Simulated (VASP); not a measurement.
# ThB2Ru3 (P6/mmm) in VASP: further runs, part 2 of 2

VASP 6.6.1. Earlier steps stand in the parts before.

## 3. Single point, PBEsol (one B removed and a neighbour moved into its place, atoms relaxed)

File INCAR:

```
PREC     = Accurate       # precision mode
ENCUT    = 520            # plane-wave cutoff, eV
EDIFF    = 1E-6           # SCF threshold, eV
ISMEAR   = 0              # smearing method
SIGMA    = 0.05           # smearing width, eV
LREAL    = False          # projectors in reciprocal space
LASPH    = True           # aspherical terms in the spheres
NELM     = 100            # most SCF steps
ALGO     = Normal         # electronic algorithm
ISIF     = 2              # what is computed and relaxed
LWAVE    = False          # write WAVECAR
LCHARG   = True           # write CHGCAR
GGA      = PS             # functional
LELF     = True           # ELF
LVHAR    = True         
NBANDS   = 70             # bands
```

File KPOINTS:

```
regular mesh
0
Gamma
  3 3 3
```

File POSCAR:

```
Th2B3Ru6
1.0
    5.4985718682      0.0000000000      0.0000000000
   -2.7492859341      4.7619029224      0.0000000000
    0.0000000000      0.0000000000      6.0687544874
Th B Ru
2 3 6
Direct
    0.0000000000      0.0000000000      0.0000000000
    0.0000000000      0.0000000000      0.5000000000
    0.3333333333      0.6666666667      0.0000000000
    0.6666666667      0.3333333333      0.5000000000
    0.3333333333      0.6666666667      0.5000000000
    0.5014124820      0.0028249641      0.2525135843
    0.5014124820      0.4985875180      0.2525135843
   -0.0028249641      0.4985875180      0.2525135843
    0.5014124820      0.0028249641      0.7474864157
    0.5014124820      0.4985875180      0.7474864157
   -0.0028249641      0.4985875180      0.7474864157
```

Potentials or basis: VASP PAW PBE potentials, release 64 (Th, B, Ru_pv).

Command:

```bash
$ cat potpaw_PBE.64/Th/POTCAR potpaw_PBE.64/B/POTCAR potpaw_PBE.64/Ru_pv/POTCAR > POTCAR
$ mpirun -np 1 vasp_std > vasp.out
```

OUTCAR:

```text
PREC = Accurate
   ENCUT = 520
   EDIFF = 1E-6
   ISMEAR = 0
   LREAL = False
   LASPH = True
   NELM = 100
   ISIF = 2
   GGA = PS

 ion  position               nearest neighbor table
   1  0.000  0.000  0.000-   2 3.03   2 3.03   6 3.15   9 3.15   8 3.15  11 3.15   7 3.15  10 3.15
                            10 3.15   7 3.15   9 3.15   6 3.15  11 3.15   8 3.15
   2  0.000  0.000  0.500-   1 3.03   1 3.03   6 3.13   9 3.13   8 3.13  11 3.13   7 3.13  10 3.13
                            10 3.13   7 3.13   9 3.13   6 3.13  11 3.13   8 3.13
   3  0.333  0.667  0.000-   8 2.22  11 2.22  10 2.22   7 2.22   6 2.22   9 2.22
   4  0.667  0.333  0.500-   8 2.18  11 2.18   9 2.18   6 2.18  10 2.18   7 2.18
   5  0.333  0.667  0.500-   8 2.20  11 2.20  10 2.20   7 2.20   6 2.20   9 2.20
   6  0.501  0.003  0.253-   4 2.18   5 2.20   3 2.22   7 2.73   8 2.73   7 2.77   8 2.77   9 3.00
                             9 3.06   2 3.13   2 3.13   1 3.15   1 3.15
   7  0.501  0.499  0.253-   4 2.18   5 2.20   3 2.22   8 2.73   6 2.73   8 2.77   6 2.77  10 3.00
                            10 3.06   2 3.13   2 3.13   1 3.15   1 3.15
   8  0.997  0.499  0.253-   4 2.18   5 2.20   3 2.22   7 2.73   6 2.73   7 2.77   6 2.77  11 3.00
[... 639 lines left out ...]

  FORCE on cell =-STRESS in cart. coord.  units (eV):
  Direction    XX          YY          ZZ          XY          YZ          ZX
  --------------------------------------------------------------------------------------
  -------------------------------------------------------------------------------------
  Total       -6.3100455     -6.3100455     -0.4092796      0.0000000      0.0000000      0.0000000
  in kB      -63.6228415    -63.6228415     -4.1266786      0.0000000      0.0000000      0.0000000
  external PRESSURE =     -43.7907872 kB  Pullay stress =       0.0000000 kB

 VOLUME and BASIS-vectors are now :
 -----------------------------------------------------------------------------
  energy-cutoff  :      520.00
  volume of cell :      158.90
      direct lattice vectors                 reciprocal lattice vectors
     5.498571868  0.000000000  0.000000000     0.181865405  0.105000041  0.000000000
    -2.749285934  4.761902922  0.000000000     0.000000000  0.210000081  0.000000000
     0.000000000  0.000000000  6.068754487     0.000000000  0.000000000  0.164778457

 POSITION                                       TOTAL-FORCE (eV/Angst)
 -----------------------------------------------------------------------------------
      0.00000      0.00000      0.00000        -0.000000     -0.000000     -0.000000
      0.00000      0.00000      3.03438        -0.000000     -0.000000     -0.000000
     -0.00000      3.17460      0.00000        -0.000000     -0.000000     -0.000000
      2.74929      1.58730      3.03438        -0.000000     -0.000000     -0.000000
     -0.00000      3.17460      3.03438        -0.000000     -0.000000     -0.000000
      2.74929      0.01345      1.53244        -0.000000      0.006026     -0.010837
      1.38629      2.37423      1.53244         0.005219     -0.003013     -0.010837
      4.11228      2.37423      1.53244        -0.005219     -0.003013     -0.010837
      2.74929      0.01345      4.53631        -0.000000      0.006026      0.010837
      1.38629      2.37423      4.53631         0.005219     -0.003013      0.010837
      4.11228      2.37423      4.53631        -0.005219     -0.003013      0.010837
 -----------------------------------------------------------------------------------
    total drift:                                0.000002     -0.000001      0.000000

  FREE ENERGIE OF THE ION-ELECTRON SYSTEM (eV)
  ---------------------------------------------------
  free  energy   TOTEN  =      -102.1285249775 eV

  energy  without entropy=     -102.1109862465  energy(sigma->0) =     -102.11975561
```

Wall time 2.7 min (1 thread of Intel Xeon Platinum 8259CL at 2.50GHz (Skylake/Cascade Lake), shared host); peak memory 0.32 GiB.

What came out:

| Property | Result |
| --- | --- |
| Free energy | -102.1285 eV |
| Pressure | -4.4 GPa |
| Largest force | 0.012 eV/Å |
| Band gap on the k mesh | none (metal or under the smearing width) |

Forces on the atoms (eV/Å):
```
Th   0.000  0.000  0.000
Th   0.000  0.000  0.000
B    0.000  0.000  0.000
B    0.000  0.000  0.000
B    0.000  0.000  0.000
Ru   0.000  0.006 -0.011
Ru   0.005 -0.003 -0.011
Ru  -0.005 -0.003 -0.011
Ru   0.000  0.006  0.011
Ru   0.005 -0.003  0.011
Ru  -0.005 -0.003  0.011
```

Stress tensor (GPa, compression positive):
```
-6.36  0.00  0.00
 0.00 -6.36  0.00
 0.00  0.00 -0.41
```

Levels at points of the mesh, in eV from the Fermi level:
| k point | band 55 | band 56 | band 57 | band 58 | band 59 | band 60 | band 61 | band 62 |
| --- | --- | --- | --- | --- | --- | --- | --- | --- |
| (0.00, 0.00, 0.00) | -0.46 | -0.46 | -0.30 | 0.39 | 0.39 | 0.47 | 0.48 | 1.34 |

Caveat: the k mesh is coarse (spacing up to 0.44 Å⁻¹), so the values aren't converged; the PAW data sets were made with another functional, which shifts forces and pressure a little; spin-orbit coupling is left out, which moves the levels of the heavy elements.
